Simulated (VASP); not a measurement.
# HfSiSe (P4/nmm) in VASP: single point with r2SCAN

Aim: the single point of HfSiSe with r2SCAN.

Program: VASP 6.6.1. These are calculated values, not measurements. Logs are shortened: lines on timing, memory, paths and dates and some standing lists are left out, and cuts for length are marked.

### Step 1. The cell of the first run

The structure is tetragonal, space group P4/nmm (No. 129). The conventional cell has a = 3.660 Å, b = 3.660 Å, c = 8.390 Å, α = 90.00°, β = 90.00°, γ = 90.00°. Hf (site symmetry 4mm) has 5 Se at 2.80 to 2.99 Å and 4 Si at 2.84 Å and 4 Hf at 3.66 Å within 3.7 Å. Within 3.4 Å of Si (site symmetry -4m2) lie 4 Si at 2.59 Å and 4 Hf at 2.84 Å. Within 3.8 Å of Se (site symmetry 4mm) lie 5 Hf at 2.80 to 2.99 Å and 8 Se at 3.23 to 3.66 Å and 4 Si at 3.71 Å.

### Step 2. Single point, r2SCAN

POSCAR

```
HfSiSe
1.0
    3.6604550000      0.0000000000      0.0000000000
    0.0000000000      3.6604550000      0.0000000000
    0.0000000000      0.0000000000      8.3898020000
Hf Si Se
2 2 2
Direct
    0.0000000000      0.5000000000      0.2590000000
    0.5000000000      0.0000000000      0.7410000000
    0.0000000000      0.0000000000      0.0000000000
    0.5000000000      0.5000000000      0.0000000000
    0.0000000000      0.5000000000      0.6150000000
    0.5000000000      0.0000000000      0.3850000000
```

INCAR.step1

```
SYSTEM = HfSiSe
PREC = Accurate
ENCUT = 520
ISMEAR = -1
SIGMA = 0.0115
LREAL = .False.
LASPH = .True.
NELM = 60
NBANDS = 29
GGA = PE
ALGO = Normal
EDIFF = 1E-4
LWAVE = .True.
LCHARG = .False.
```

INCAR.step2

```
SYSTEM = HfSiSe
PREC = Accurate
ENCUT = 520
EDIFF = 1E-7
ISMEAR = -1
SIGMA = 0.0115
LREAL = .False.
LASPH = .True.
NELM = 60
ALGO = Normal
ISIF = 2
LWAVE = .False.
LCHARG = .False.
METAGGA = R2SCAN
LMIXTAU = .True.
NBANDS = 29
ISTART = 1
```

KPOINTS

```
Automatic mesh
0
Gamma
  7 7 3
  0 0 0
```

Potentials or basis: VASP PAW PBE potentials, release 64 (Hf_pv, Si, Se).

Launch:

```bash
$ cat potpaw_PBE.64/Hf_pv/POTCAR potpaw_PBE.64/Si/POTCAR potpaw_PBE.64/Se/POTCAR > POTCAR
$ cp INCAR.step1 INCAR
$ mpirun -np 1 vasp_std > vasp.out
$ cp INCAR.step2 INCAR
$ mpirun -np 1 vasp_std > vasp.out
```

OUTCAR:

```text
SYSTEM = HfSiSe
   PREC = Accurate
   ENCUT = 520
   EDIFF = 1E-7
   ISMEAR = -1
   LREAL = .False.
   LASPH = .True.
   NELM = 60
   ISIF = 2
   METAGGA = R2SCAN
   ISTART = 1

 ion  position               nearest neighbor table
   1  0.000  0.500  0.259-   6 2.80   6 2.80   6 2.80   6 2.80   4 2.84   4 2.84   3 2.84   3 2.84
                             5 2.99
   2  0.500  0.000  0.741-   5 2.80   5 2.80   5 2.80   5 2.80   4 2.84   3 2.84   3 2.84   4 2.84
                             6 2.99
   3  0.000  0.000  0.000-   4 2.59   4 2.59   4 2.59   4 2.59   2 2.84   2 2.84   1 2.84   1 2.84

   4  0.500  0.500  0.000-   3 2.59   3 2.59   3 2.59   3 2.59   2 2.84   1 2.84   1 2.84   2 2.84

   5  0.000  0.500  0.615-   2 2.80   2 2.80   2 2.80   2 2.80   1 2.99
   6  0.500  0.000  0.385-   1 2.80   1 2.80   1 2.80   1 2.80   2 2.99

  LATTYP: Found a simple tetragonal cell.
 ALAT       =     3.6604550000
 C/A-ratio  =     2.2920106927

  Lattice vectors:

 A1 = (   3.6604550000,   0.0000000000,   0.0000000000)
 A2 = (   0.0000000000,   3.6604550000,   0.0000000000)
 A3 = (   0.0000000000,   0.0000000000,   8.3898020000)

Analysis of symmetry for initial positions (statically):
=====================================================================
 Subroutine PRICEL returns:
 Original cell was already a primitive cell.

 Routine SETGRP: Setting up the symmetry group for a
 simple tetragonal supercell.

 Subroutine GETGRP returns: Found 16 space group operations
 (whereof  8 operations were pure point group operations)
 out of a pool of 16 trial point group operations.

The static configuration has the point symmetry D_2d.
 The point group associated with its full space group is D_4h.

Analysis of symmetry for dynamics (positions and initial velocities):
=====================================================================
 Subroutine PRICEL returns:
 Original cell was already a primitive cell.

 Routine SETGRP: Setting up the symmetry group for a
 simple tetragonal supercell.

 Subroutine GETGRP returns: Found 16 space group operations
 (whereof  8 operations were pure point group operations)
 out of a pool of 16 trial point group operations.

The dynamic configuration has the point symmetry D_2d.
 The point group associated with its full space group is D_4h.

 Subroutine INISYM returns: Found 16 space group operations
 (whereof  8 operations are pure point group operations),
 and found     1 'primitive' translations

----------------------------------------------------------------------------------------

                                     Primitive cell

  volume of cell :     112.4144

  direct lattice vectors                    reciprocal lattice vectors
     3.660455000  0.000000000  0.000000000     0.273190082  0.000000000  0.000000000
     0.000000000  3.660455000  0.000000000     0.000000000  0.273190082  0.000000000
     0.000000000  0.000000000  8.389802000     0.000000000  0.000000000  0.119192324

  length of vectors
     3.660455000  3.660455000  8.389802000     0.273190082  0.273190082  0.119192324

  position of ions in fractional coordinates (direct lattice)
     0.000000000  0.500000000  0.259000000
     0.500000000  0.000000000  0.741000000
     0.000000000  0.000000000  0.000000000
     0.500000000  0.500000000  0.000000000
     0.000000000  0.500000000  0.615000000
     0.500000000  0.000000000  0.385000000

  ion indices of the primitive-cell ions
   primitive index   ion index
                 1           1
                 2           2
                 3           3
                 4           4
                 5           5
                 6           6

----------------------------------------------------------------------------------------

 KPOINTS: Automatic mesh

Automatic generation of k-mesh.
 Grid dimensions read from file:
 generate k-points for:    7    7    3

 Generating k-lattice:

  Cartesian coordinates                     Fractional coordinates (reciprocal lattice)
     0.039027155  0.000000000  0.000000000     0.142857143  0.000000000  0.000000000
     0.000000000  0.039027155  0.000000000     0.000000000  0.142857143  0.000000000
     0.000000000  0.000000000  0.039730775     0.000000000  0.000000000  0.333333333

  Length of vectors
     0.039027155  0.039027155  0.039730775

  Shift w.r.t. Gamma in fractional coordinates (k-lattice)
     0.000000000  0.000000000  0.000000000

 Subroutine IBZKPT returns following result:
 ===========================================

 Found     20 irreducible k-points:

 Following reciprocal coordinates:
            Coordinates               Weight
  0.000000  0.000000  0.000000      1.000000
  0.142857  0.000000  0.000000      4.000000
  0.285714  0.000000  0.000000      4.000000
  0.428571  0.000000  0.000000      4.000000
  0.142857  0.142857  0.000000      4.000000
  0.285714  0.142857  0.000000      8.000000
[... 12 lines left out ...]
  0.428571  0.285714  0.333333     16.000000
  0.428571  0.428571  0.333333      8.000000
   k-points           NKPTS =     20   k-points in BZ     NKDIM =     20   number of bands    NBANDS=     29
   number of dos      NEDOS =    301   number of ions     NIONS =      6
   total plane-waves  NPLWV =  50176
   dimension x,y,z NGX =    28 NGY =   28 NGZ =   64
   dimension x,y,z NGXF=    56 NGYF=   56 NGZF=  128
   ions per type =               2   2   2
   NGX,Y,Z   is equivalent  to a cutoff of  12.72, 12.72, 12.68 a.u.
   NGXF,Y,Z  is equivalent  to a cutoff of  25.43, 25.43, 25.36 a.u.
 SYSTEM =  HfSiSe
   PREC   = accura    normal or accurate (medium, high low for compatibility)
   ISTART =      1    job   : 0-new  1-cont  2-samecut
   ICHARG =      0    charge: 1-file 2-atom 10-const
   ISPIN  =      1    spin polarized calculation?
   LNONCOLLINEAR =      F non collinear calculations
   LSORBIT =      F    spin-orbit coupling
   LASPH  =      T    aspherical Exc in radial PAW
   ENCUT  =  520.0 eV  38.22 Ry    6.18 a.u.   6.81  6.81 15.60*2*pi/ulx,y,z
   NELM   =     60;   NELMIN=  2; NELMDL=  0     # of ELM steps
   EDIFF  = 0.1E-06   stopping-criterion for ELM
   LREAL  =      F    real-space projection
   EDIFFG = 0.1E-05   stopping-criterion for IOM
   NSW    =      0    number of steps for IOM
   IBRION =     -1    ionic relax: 0-MD 1-quasi-New 2-CG
   NFREE  =      0    steps in history (QN), initial steepest desc. (CG)
   ISIF   =      2    stress and relaxation
   ISYM   =      2    0-nonsym 1-usesym 2-fastsym
   POTIM  = 0.5000    time-step for ionic-motion
   TEBEG  =    0.0;   TEEND  =   0.0 temperature during run
   PSTRESS=    0.0 pullay stress
   NELECT =      40.0000    total number of electrons
   NUPDOWN=      -1.0000    fix difference up-down
   EMIN   =  10.00;   EMAX   =-10.00  energy-range for DOS
   EFERMI =   0.00;   METHOD = LEGACY
   ISMEAR =    -1;   SIGMA  =   0.01  broadening in eV -4-tet -1-fermi 0-gaus
   EFERMI_NEDOS =   21; number of points for ismear=-14 and -15
   IALGO  =     38    algorithm
   IMIX   =      4    mixing-type and parameters
     AMIX     =   0.40;   BMIX     =  1.00
     AMIX_MAG =   1.60;   BMIX_MAG =  1.00
  volume/ion in A,a.u.               =      18.74       126.43
  Fermi-wavevector in a.u.,A,eV,Ry     =   1.160079  2.192231 18.310491  1.345783
  Thomas-Fermi vector in A             =   2.296665
   LORBIT       =      0    0 simple, 1 ext, 2 COOP (PROOUT), +10 PAW based schemes
   METAGGA = R2SCAN    functional components
   LHFCALC =     F    Hartree Fock is set to
   AEXX    =    0.0000 exact exchange contribution
   IVDW    =     0    specifies the selected vdW correction
   LEPSILON=     F    determine dielectric tensor
   LRPA    =     F    only Hartree local field effects (RPA)
 non-spin polarized calculation
  energy-cutoff  :      520.00
  volume of cell :      112.41
 maximum number of plane-waves:      3046
 NGX is ok and might be reduce to    28
   NGX = 13   NGY = 13   NGZ = 31

 number of electron      39.9999997 magnetization

 Free energy of the ion-electron system (eV)
  ---------------------------------------------------
  ext. energy  EPLUGINS =         0.00000000
  ---------------------------------------------------
  free energy    TOTEN  =      -142.91351602 eV

  energy without entropy =     -142.91302951  energy(sigma->0) =     -142.91327277

 E-fermi :   7.0540     XC(G=0): -11.6012

 val. band max:        7.0317010231   @ k =   0.4286   0.0000   0.3333
 cond. band min:       7.1316419121   @ k =   0.1429   0.1429   0.3333
 fundamental gap:      0.0999408890
 Fermi energy:         7.0539554705

 k-point     1 :       0.0000    0.0000    0.0000
  band No.  band energies     occupation
      1     -25.8338      2.00000
      2     -25.8154      2.00000
      3     -25.8149      2.00000
      4     -25.8149      2.00000
      5     -25.8132      2.00000
      6     -25.8132      2.00000
[... 21 lines left out ...]
     28      11.2315      0.00000
     29      11.6528      0.00000

 k-point     2 :       0.1429    0.0000    0.0000
  band No.  band energies     occupation
      1     -25.8371      2.00000
      2     -25.8365      2.00000
      3     -25.8291      2.00000
      4     -25.8136      2.00000
      5     -25.8126      2.00000
      6     -25.8110      2.00000
[... 21 lines left out ...]
     28      10.5217      0.00000
     29      11.6212      0.00000

 k-point     3 :       0.2857    0.0000    0.0000
  band No.  band energies     occupation
      1     -25.8864      2.00000
      2     -25.8856      2.00000
      3     -25.8211      2.00000
      4     -25.8099      2.00000
      5     -25.8072      2.00000
      6     -25.8061      2.00000
[... 510 lines left out ...]
      5     -25.8030      2.00000
      6     -25.8017      2.00000
[... 21 lines left out ...]
     28      11.4221      0.00000
     29      11.4981      0.00000

 k-point    20 :       0.4286    0.4286    0.3333
  band No.  band energies     occupation
      1     -25.9073      2.00000
      2     -25.9064      2.00000
      3     -25.9056      2.00000
      4     -25.9046      2.00000
      5     -25.7981      2.00000
      6     -25.7976      2.00000
[... 21 lines left out ...]
     28      11.2362      0.00000
     29      11.7686      0.00000

------------------------ aborting loop because EDIFF is reached ----------------------------------------

  FORCE on cell =-STRESS in cart. coord.  units (eV):
  Direction    XX          YY          ZZ          XY          YZ          ZX
  --------------------------------------------------------------------------------------
  -------------------------------------------------------------------------------------
  Total       -3.4424883     -3.4424883     -4.9088297      0.0000000      0.0000000      0.0000000
  in kB      -49.0638021    -49.0638021    -69.9627208      0.0000000      0.0000000      0.0000000
  external PRESSURE =     -56.0301083 kB  Pullay stress =       0.0000000 kB

 VOLUME and BASIS-vectors are now :
 -----------------------------------------------------------------------------
  energy-cutoff  :      520.00
  volume of cell :      112.41
      direct lattice vectors                 reciprocal lattice vectors
     3.660455000  0.000000000  0.000000000     0.273190082  0.000000000  0.000000000
     0.000000000  3.660455000  0.000000000     0.000000000  0.273190082  0.000000000
     0.000000000  0.000000000  8.389802000     0.000000000  0.000000000  0.119192324

 POSITION                                       TOTAL-FORCE (eV/Angst)
 -----------------------------------------------------------------------------------
      0.00000      1.83023      2.17296        -0.000000      0.000000     -0.450199
      1.83023      0.00000      6.21684         0.000000      0.000000      0.450199
      0.00000      0.00000      0.00000        -0.000000     -0.000000      0.000000
      1.83023      1.83023      0.00000         0.000000      0.000000      0.000000
      0.00000      1.83023      5.15973        -0.000000      0.000000      0.617667
      1.83023      0.00000      3.23007        -0.000000     -0.000000     -0.617667
 -----------------------------------------------------------------------------------
    total drift:                                0.000000      0.000000     -0.000000

  FREE ENERGIE OF THE ION-ELECTRON SYSTEM (eV)
  ---------------------------------------------------
  free  energy   TOTEN  =      -142.9135160170 eV

  energy  without entropy=     -142.9130295144  energy(sigma->0) =     -142.91327277
```

Wall time 6.3 min (1 thread of Intel Xeon 8259CL, shared host); peak memory 0.26 GiB.

What came out:

| Property | Result |
| --- | --- |
| Free energy | -142.9135 eV |
| Pressure | -5.6 GPa |
| Largest force | 0.618 eV/Å |
| Band gap on the k mesh | zero (bands 20 and 21 overlap by 0.08 eV) |

Forces in eV/Å, atoms in the order of the input:
```
Hf   0.000  0.000 -0.450
Hf   0.000  0.000  0.450
Si   0.000  0.000  0.000
Si   0.000  0.000  0.000
Se   0.000  0.000  0.618
Se   0.000  0.000 -0.618
```

Stress tensor (GPa, compression positive):
```
-4.91  0.00  0.00
 0.00 -4.91  0.00
 0.00  0.00 -7.00
```

Levels at points of the mesh, in eV from the Fermi level:
| k point | band 16 | band 17 | band 18 | band 19 | band 20 | band 21 | band 22 | band 23 | band 24 | band 25 |
| --- | --- | --- | --- | --- | --- | --- | --- | --- | --- | --- |
| (0.00, 0.00, 0.00) | -2.80 | -2.14 | -2.00 | -2.00 | -1.44 | -0.10 | 0.82 | 1.46 | 1.46 | 1.76 |

Caveat: the cell stands under tension; the PAW data sets were made with another functional, which shifts forces and pressure a little; spin-orbit coupling is left out, which moves the levels of the heavy elements.

The gap in the log of VASP goes by the Fermi energy; the results here count the filled bands.